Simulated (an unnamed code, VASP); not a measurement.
# Cross-check of Li2ZrN2 between VASP and the unnamed code

Aim: how closely do two programs agree when they are given the same cell, functional and k mesh?

Calculated with the unnamed code; plane waves, with VASP 6.6.1 beside it; single point at LDA.

### Step 1. The starting structure

The structure is trigonal, space group P-3m1 (No. 164). Conventional cell: a = 3.278 Å, b = 3.278 Å, c = 5.434 Å, α = 90.00°, β = 90.00°, γ = 120.00°. Zr has 6 N at 2.25 Å nearest. N has 4 Li at 2.08 to 2.14 Å and 3 Zr at 2.25 Å nearest. Li has 4 N at 2.08 to 2.14 Å and 3 Li at 2.28 Å nearest. Farther neighbours and most contacts between anions are not listed.

### Step 2. VASP: single point, LDA

A single point gives forces, pressure and levels at one fixed geometry, so differences don't come from the geometry; what else differs is listed under the comparison.

Lines of VASP's logs that name or quote its potential files are left out.

INCAR reads:

```
SYSTEM = Li2ZrN2
PREC = Accurate
ENCUT = 650
EDIFF = 1E-07
NELM = 100
ISMEAR = 0
SIGMA = 0.01
LREAL = .FALSE.
ALGO = Normal
GGA = CA
NBANDS = 20
LASPH = .TRUE.
LORBIT = 11
LWAVE = .FALSE.
LCHARG = .FALSE.
KPAR = 2
```

POSCAR reads:

```
Li2ZrN2
1.0
    3.2783064705      0.0000000000      0.0000000000
   -1.6391532353      2.8390966849      0.0000000000
    0.0000000000      0.0000000000      5.4338110900
Zr N Li
1 2 2
Direct
    0.0000000000      0.0000000000      0.0000000000
    0.3333333333      0.6666666667      0.2231047700
    0.6666666667      0.3333333333      0.7768952300
    0.3333333333      0.6666666667      0.6164267200
    0.6666666667      0.3333333333      0.3835732800
```

KPOINTS reads:

```
Automatic mesh
0
Gamma
7 7 4
0 0 0
```

PAW data sets: Zr_sv, N and Li_sv (PBE family, release 64).

The run is started by

```console
mpirun -np 2 vasp_std
```

Numbers of over 12 decimals in the logs are rounded to 6 here.

The log of the run:

```text
[banner, memory and clock lines left out]
running    2 mpi-ranks, on    1 nodes
 distrk:  each k-point on    1 cores,    2 groups
 distr:  one band on    1 cores,    1 groups

 POSCAR found type information on POSCAR ZrN Li
 POSCAR found :  3 types and       5 ions
|                                                                             |
|               ----> ADVICE to this user running VASP <----                  |
|                                                                             |
|     You enforced a specific xc type in the INCAR file but a different       |
|     [... a line on the potential file left out ...]
|     I HOPE YOU KNOW WHAT YOU ARE DOING!                                     |
|                                                                             |

 LDA part: xc-table for (Slater(with rela. corr.)+CA(PZ))
 , standard interpolation
 POSCAR, INCAR and KPOINTS ok, starting setup
 FFT: planning ... GRIDC
 FFT: planning ... GRID_SOFT
 FFT: planning ... GRID
 WAVECAR not read
 entering main loop
       N       E                     dE             d eps       ncg     rms          rms(c)
DAV:   1     0.242179843385E+03    0.24218E+03   -0.16984E+04  1120   0.177E+03
DAV:   2    -0.247299896787E+02   -0.26691E+03   -0.25667E+03  1380   0.437E+02
DAV:   3    -0.439975755694E+02   -0.19268E+02   -0.19160E+02  1824   0.101E+02
DAV:   4    -0.451620148185E+02   -0.11644E+01   -0.11588E+01  1660   0.213E+01
DAV:   5    -0.451870686175E+02   -0.25054E-01   -0.25050E-01  1644   0.283E+00    0.242E+01
DAV:   6    -0.384518744586E+02    0.67352E+01   -0.43106E+01  1424   0.357E+01    0.104E+01
DAV:   7    -0.382644126166E+02    0.18746E+00   -0.33422E+00  1484   0.106E+01    0.736E+00
DAV:   8    -0.382168207854E+02    0.47592E-01   -0.54591E-01  1328   0.555E+00    0.272E+00
DAV:   9    -0.381949727645E+02    0.21848E-01   -0.11104E-01  1248   0.252E+00    0.693E-01
DAV:  10    -0.381960177015E+02   -0.10449E-02   -0.14307E-02  1552   0.898E-01    0.387E-01
DAV:  11    -0.381955481839E+02    0.46952E-03   -0.40464E-03  1304   0.440E-01    0.891E-02
DAV:  12    -0.381955599898E+02   -0.11806E-04   -0.28246E-04  1612   0.133E-01    0.140E-02
DAV:  13    -0.381955583136E+02    0.16762E-05   -0.15225E-05  1604   0.293E-02    0.614E-03
DAV:  14    -0.381955578649E+02    0.44864E-06   -0.22004E-06  1452   0.103E-02    0.356E-03
DAV:  15    -0.381955578372E+02    0.27692E-07   -0.56576E-07  1356   0.540E-03
   1 F= -.38195558E+02 E0= -.38195558E+02  d E =-.537239E-26
```

From OUTCAR (step 2):

```text
ion  position               nearest neighbor table
   1  0.000  0.000  0.000-   2 2.25   3 2.25   3 2.25   2 2.25   3 2.25   2 2.25   4 2.82   5 2.82
                             5 2.82   4 2.82   4 2.82   5 2.82
   2  0.333  0.667  0.223-   5 2.08   5 2.08   5 2.08   4 2.14   1 2.25   1 2.25   1 2.25
   3  0.667  0.333  0.777-   4 2.08   4 2.08   4 2.08   5 2.14   1 2.25   1 2.25   1 2.25
   4  0.333  0.667  0.616-   3 2.08   3 2.08   3 2.08   2 2.14   5 2.28   5 2.28   5 2.28   1 2.82
                             1 2.82   1 2.82
   5  0.667  0.333  0.384-   2 2.08   2 2.08   2 2.08   3 2.14   4 2.28   4 2.28   4 2.28   1 2.82
                             1 2.82   1 2.82

  LATTYP: Found a hexagonal cell.
 ALAT       =     3.2783064705
 C/A-ratio  =     1.6575055258

 Subroutine GETGRP returns: Found 12 space group operations
 (whereof 12 operations were pure point group operations)

The static configuration has the point symmetry D_3d.

 Found     28 irreducible k-points:

   k-points           NKPTS =     28   k-points in BZ     NKDIM =     28   number of bands    NBANDS=     20

   dimension x,y,z NGX =    28 NGY =   28 NGZ =   48
   dimension x,y,z NGXF=    56 NGYF=   56 NGZF=   96

   ENCUT  =  650.0 eV  47.77 Ry    6.91 a.u.   6.81  6.81 11.30*2*pi/ulx,y,z

   NELECT =      28.0000    total number of electrons

 k-points in reciprocal lattice and weights: Automatic mesh
   0.00000000  0.00000000  0.00000000       0.005
   0.14285714  0.00000000  0.00000000       0.031
   0.28571429  0.00000000  0.00000000       0.031
   0.42857143  0.00000000  0.00000000       0.031
   0.14285714  0.14285714  0.00000000       0.031
   0.28571429  0.14285714  0.00000000       0.061
   0.42857143  0.14285714  0.00000000       0.031
   0.28571429  0.28571429  0.00000000       0.031
   0.00000000  0.00000000  0.25000000       0.010
[...]
0.42857143  0.14285714  0.50000000       0.031
   0.28571429  0.28571429  0.50000000       0.031

 average (electrostatic) potential at core
       1 -76.4616       2 -60.7630       3 -60.7630       4 -56.3913       5 -56.3913

 E-fermi :   5.9051

 k-point     1 :       0.0000    0.0000    0.0000
  band No.  band energies     occupation
    ...
     10       3.0497      2.00000
     11       3.0497      2.00000
     12       5.4429      2.00000
     13       5.8339      2.00000
     14       5.8339      2.00000
     15       8.7279      0.00000
     16       8.7279      0.00000
     17       9.3596      0.00000
     18      10.8233      0.00000
     19      12.5008      0.00000
    ...

 k-point     2 :       0.1429    0.0000    0.0000
  band No.  band energies     occupation
    ...
     10       2.8384      2.00000
     11       3.2155      2.00000
     12       4.6870      2.00000
     13       5.3628      2.00000
     14       5.5658      2.00000
     15       8.5945      0.00000
     16       9.3037      0.00000
     17       9.6351      0.00000
     18      11.3183      0.00000
     19      12.3694      0.00000
    ...

 k-point     3 :       0.2857    0.0000    0.0000
  band No.  band energies     occupation
    ...
     10       2.7496      2.00000
     11       3.0785      2.00000
     12       3.4421      2.00000
     13       4.8107      2.00000
     14       5.2522      2.00000
     15       8.0998      0.00000
     16      10.1692      0.00000
     17      10.2831      0.00000
     18      11.9159      0.00000
     19      12.9937      0.00000
    ...

  Total       -2.2734851     -2.2734851     -2.0096065      0.0000000      0.0000000      0.0000000
  in kB      -72.0225379    -72.0225379    -63.6630367      0.0000000      0.0000000      0.0000000
  external PRESSURE =     -69.2360375 kB  Pullay stress =       0.0000000 kB

  energy-cutoff  :      650.00
  volume of cell :       50.57
      direct lattice vectors                 reciprocal lattice vectors
     3.278306471  0.000000000  0.000000000     0.305035545  0.176112354  0.000000000
    -1.639153235  2.839096685  0.000000000     0.000000000  0.352224708  0.000000000
     0.000000000  0.000000000  5.433811090     0.000000000  0.000000000  0.184032898

 POSITION                                       TOTAL-FORCE (eV/Angst)
 -----------------------------------------------------------------------------------
      0.00000      0.00000      0.00000         0.000000      0.000000      0.000000
     -0.00000      1.89273      1.21231         0.000000      0.000000     -0.196347
      1.63915      0.94637      4.22150         0.000000      0.000000      0.196347
     -0.00000      1.89273      3.34955        -0.000000      0.000000      0.065552
      1.63915      0.94637      2.08426         0.000000     -0.000000     -0.065552
 -----------------------------------------------------------------------------------
    total drift:                                0.000000     -0.000000      0.000000

  FREE ENERGIE OF THE ION-ELECTRON SYSTEM (eV)
  ---------------------------------------------------
  free  energy   TOTEN  =       -38.1955578372 eV

  energy  without entropy=      -38.1955578372  energy(sigma->0) =      -38.19555784

 total charge
# of ion       s       p       d       tot
------------------------------------------
    1        2.188   6.057   1.543   9.788
    2        1.218   2.432   0.000   3.650
    3        1.218   2.432   0.000   3.650
    4        2.038   0.123   0.000   2.162
    5        2.038   0.123   0.000   2.162
--------------------------------------------------
tot          8.701  11.169   1.543  21.412

[... 3 further parts left out ...]
```

The PAW data sets were made with PBE, though LDA sets exist; this is a small mismatch.

### Step 3. The unnamed code: single point, LDA

The unnamed code runs on its default PAW (the set named soft_2) files.

The same cell, functional (in two slightly different forms), mesh and smearing now go to the unnamed code, which takes its cutoff from its data sets.

input.yaml reads:

```yaml
crystal:
  lattice:
    - [3.2783064705, 0.0, 0.0]
    - [-1.6391532353, 2.8390966849, 0.0]
    - [0.0, 0.0, 5.43381109]
  atoms:
    - { symbol: Zr, position: [0.0, 0.0, 0.0] }
    - { symbol: "N", position: [0.3333333333, 0.6666666667, 0.22310477] }
    - { symbol: "N", position: [0.6666666667, 0.3333333333, 0.77689523] }
    - { symbol: Li, position: [0.3333333333, 0.6666666667, 0.61642672] }
    - { symbol: Li, position: [0.6666666667, 0.3333333333, 0.38357328] }
hamiltonian:
  xc: lda
  pseudopotentials: { kind: paw }
kpoints:
  mp_grid: { grid: [7, 7, 4] }
scf:
  occupations: { method: gaussian, width: 0.01 }
  n_extra_bands: 5
output:
  forces: true
  stress: true
  eigenvalues: true
  write_density: true
  write_potential: true
  elf: true
  volumetric_format: npy
```

The run is started by

```console
dft run input.yaml --threads 2 --pin off --max-ram 4608MiB --backend cpu --events-out ev --progress --plain --runs-dir out
```

The log of the run:

```text
scf.n_extra_bands = 5 over 14 filled bands (N_el = 28.0): the run solves 19 bands
Engine: dft, aarch64-unknown-linux-gnu
Pseudopotentials: kind: paw
Pseudopotential: Zr, paw, valence charge 12, recommended cutoff 420 eV (normal), Zr.paw
Pseudopotential: N, paw, valence charge 5, recommended cutoff 420 eV (normal), N.paw
Pseudopotential: Li, paw, valence charge 3, recommended cutoff 420 eV (normal), Li.paw
Functional definition: SPW92
  exchange = slater_x
  correlation = pw_c
Crystal: 5 atoms, lattice volume = 50.575 Å³
Basis set: ecut = 420 eV, 1003 PW (Γ)
Bands: 19, of which v1, the nominal top of the filled ones, is band 14 counted from 1 (13 counted from 0)
Symmetry: 12 space group operations
Space group: P-3m1 (ITA 164), of the structure as read, at distance tolerance 3.7e-5 Å
k-points: 28 of 196
Non-local potential: Zr, projectors of the file, l = 0: 3, l = 1: 2, l = 2: 2, l = 3: 2
Non-local potential: N, projectors of the file, l = 0: 2, l = 1: 2, l = 2: 1
Non-local potential: Li, projectors of the file, l = 0: 3, l = 1: 2, l = 2: 1
PAW form: soft (Blöchl's): semilocal exchange-correlation on the pseudo side does not see the compensation charge
PAW frozen core: Zr, regenerated for the run's functional, and the local potential with it (the file was generated under x = pbe(κ = 0.804, μ = 0.219515), c = pbe(β = 0.066725))
PAW frozen core: N, regenerated for the run's functional, and the local potential with it (the file was generated under x = pbe(κ = 0.804, μ = 0.219515), c = pbe(β = 0.066725))
PAW one-centre angular grid: Zr, 590 points (default); XC on 64 Gauss nodes
PAW one-centre angular grid: N, 110 points (default); XC on 64 Gauss nodes
PAW one-centre angular grid: Li, 110 points (default); XC on 64 Gauss nodes
Initial density: superposition of atomic densities (neutral atoms: chi_scale 0, normalization atom), corrected by the library's trained network
Initial wavefunctions: pseudopotential atomic-orbital guess
Functional: x = slater, c = lda
SCF iter   1: F=—  HF=-5235.013700 eV  |F-HF|=—  |Δ(HF+E_count)|=         —  Δρ=1.20e-2  dr2=8.11e-2  ethr=1.77e-3  ⟨swp⟩=6.1  Hψ=2553  notcnv=0
preconditioner: auto → none  [insulator: Δε(μ)=1.573 eV  Ē_g=9.545 eV  σ=0.010 eV  W_gap=1.00  n_scr=10 (ndim 8)  ℏωp=20.9 eV  f_vac=0.000  D(μ)=0.00/eV (n_scr^D=0)  ε∞_Penn≈5.8]
SCF iter   2: F=—  HF=-5234.989646 eV  |F-HF|=—  |Δ(HF+E_count)|=   2.41e-2  Δρ=3.56e-3  dr2=5.58e-3  ethr=2.90e-4  ⟨swp⟩=2.1  Hψ=882  notcnv=0  defer=28
SCF iter   3: F=—  HF=-5234.986941 eV  |F-HF|=—  |Δ(HF+E_count)|=   2.71e-3  Δρ=9.09e-4  dr2=4.48e-4  ethr=1.99e-5  ⟨swp⟩=2.0  Hψ=980  notcnv=0  defer=28
SCF iter   4: F=—  HF=-5234.986820 eV  |F-HF|=—  |Δ(HF+E_count)|=   1.21e-4  Δρ=2.63e-4  dr2=5.03e-5  ethr=1.60e-6  ⟨swp⟩=2.0  Hψ=771  notcnv=0  defer=28
SCF iter   5: F=—  HF=-5234.986811 eV  |F-HF|=—  |Δ(HF+E_count)|=   9.01e-6  Δρ=8.20e-5  dr2=1.65e-6  ethr=1.80e-7  ⟨swp⟩=2.0  Hψ=663  notcnv=0  defer=28
SCF iter   6: F=-5234.986811 eV  HF=-5234.986811 eV  |F-HF|=3.38e-9  |Δ(HF+E_count)|=   7.53e-8  Δρ=7.23e-6  dr2=1.64e-8  ethr=3.57e-10  ⟨swp⟩=9.9  Hψ=3631  notcnv=0
SCF 1 converged in 6 iterations: F = -5234.986811 eV  dr2 = 1.64e-8
  greatest PAW one-centre occupation: 1.000 electrons in one spin orbital (limit 2), on the Li atom at site 4 (counted from 0), in its partial waves of l = 0
SCF converged after 6 iterations
Free energy (F): -5234.986811 eV
Harris-Foulkes:  -5234.986811 eV  (|F-HF|=3.38e-9)
Internal energy: -5234.986811 eV  (E = F + TS)
E sigma→0 (E₀):  -5234.986811 eV
Fermi energy:    10.146589 eV
--- Per-component energies (eV) ---
  E_band       = -240.547995
  E_kinetic    = 641.477316
  E_local      = -1323.675029  (includes V_loc(G=0)·N_el)
  E_nonlocal   = 108.427794
  E_hartree    = 426.202228
  E_xc         = -303.939174
  E_vxc        = -374.569094  (∫ρ·V_xc dr)
  E_paw        = -3120.778599  (= ΣΔE_a)
  E_vpaw       = -144.611194  (= ΣTr[D̂ρ^β])
  E_aug_tail   = 0.000229  (compensation charges beyond the density's cutoff)
  E_ewald      = -1663.232065
  E_core_change = 0.530489  (= ΣΔE_core)
  E_smearing   = -0.000000  (= −TS)
  E_closure    = 0.000000  (closes the sum)
  Σ components = -5234.986811   (vs F -5234.986811, Δ=0.00e0)
--- Forces (eV/Å), atoms counted from 1 ---
  atom   1  Zr     0.00000000     0.00000000     0.00000000
  atom   2  N     -0.00000000    -0.00000000    -0.22644898
  atom   3  N      0.00000000     0.00000000     0.22644898
  atom   4  Li     0.00000000    -0.00000000     0.07689248
  atom   5  Li     0.00000000     0.00000000    -0.07689248
  max |Σ_I F_I| component: 1.39e-17 eV/Å
--- Stress (GPa, compression-positive) ---
       -7.570611       0.000000       0.000000
       -0.000000      -7.570611       0.000000
        0.000000       0.000000      -6.666025
  P = ⅓ Tr σ = -7.2691 GPa (-72.691 kbar)
--- Band table (eV; the first three rows and the last of 28) ---
  k-point 0: bands = [... 10 lower, 6.5096, 8.9004, 9.2891, 9.2891, 12.1904, 12.1904, 12.8197, 14.2570, ... 1 higher]
  k-point 1: bands = [... 10 lower, 6.5472, 8.1769, 9.1817, 9.1817, 12.1518, 12.1518, 13.1181, 14.8006, ... 1 higher]
  k-point 2: bands = [... 10 lower, 6.5868, 7.2934, 9.0759, 9.0759, 12.1133, 12.1133, 13.3836, 15.7390, ... 1 higher]
  k-point 27: bands = [... 10 lower, 6.7906, 6.8588, 7.4369, 7.6113, 12.6177, 12.9084, 14.0127, 15.0281, ... 1 higher]
```

Wall time 3.3 s (2 threads of Arm Neoverse N1, shared host); peak memory 0.32 GiB; 3.8 s of CPU time.

The run ends at a pressure of -7.27 GPa, with forces up to 0.23 eV/Å.

### Step 4. Differences

Known differences besides the PAW data sets themselves: the two LDA forms differ slightly; the cutoff is 420 eV in the unnamed code and 650 eV in VASP; the unnamed code makes its cores anew for this functional, VASP keeps those of its PBE data sets. Total energies have different zeros and are not compared.

Compared:

```csv
quantity,unnamed code,VASP,difference
pressure (GPa),-7.27,-6.92,-0.35
gap on the k mesh (eV),1.715,1.709,+0.006
```

Forces (eV/Å; atoms numbered as in POSCAR):

```
atom       unnamed x, y, z          VASP x, y, z
 Zr1   0.000, 0.000, 0.000   0.000, 0.000, 0.000
  N2  0.000, 0.000, -0.226  0.000, 0.000, -0.196
  N3   0.000, 0.000, 0.226   0.000, 0.000, 0.196
 Li4   0.000, 0.000, 0.077   0.000, 0.000, 0.066
 Li5  0.000, 0.000, -0.077  0.000, 0.000, -0.066
```

The forces differ by 12 meV/Å r.m.s., which is 15.5 % of the r.m.s. force of 0.08 eV/Å (both taken over all components). The unnamed code's pressure holds a Pulay correction of 0.46 GPa; VASP's holds none.

### Step 5. Looking for the cause

An all-electron run, which needs no data sets, serves as referee.

| run | r.m.s. force difference (meV/Å) |
| --- | --- |
| as above | 12 |
| unnamed code's all-electron LAPW method | 12 |

The further unnamed-code run took 17 s on 2 threads of Arm Neoverse N1, shared host.

### Step 6. Summary of results

```yaml
r_m_s_force_difference_single_point_lda: 12 meV/Å
```

In words: The r.m.s. force difference is 12 meV/Å (single point, LDA), at about the 12 meV/Å picked in this series as the mark of a large difference. For single point, LDA: no further run halves the r.m.s. force difference; only the unnamed code's side was varied. The all-electron run, which needs no data set, lies 12 meV/Å from VASP, against 12 for the unnamed code's PAW result. Differences of this kind measure data sets and numerical settings, not the functional's error against experiment.

[Lines on the potential files, build, host, timing and source positions are cut from VASP's logs without a mark.]

[Logs are printed without paths, hosts, clocks, repeated set-up lines and the standing remarks that a program may print on its own settings, such as how far it seeks lower states.]

[Hosts, paths, dates, database ids (printed as entryN), source tags and the programs' standing remarks are cut or masked in the printed files.]
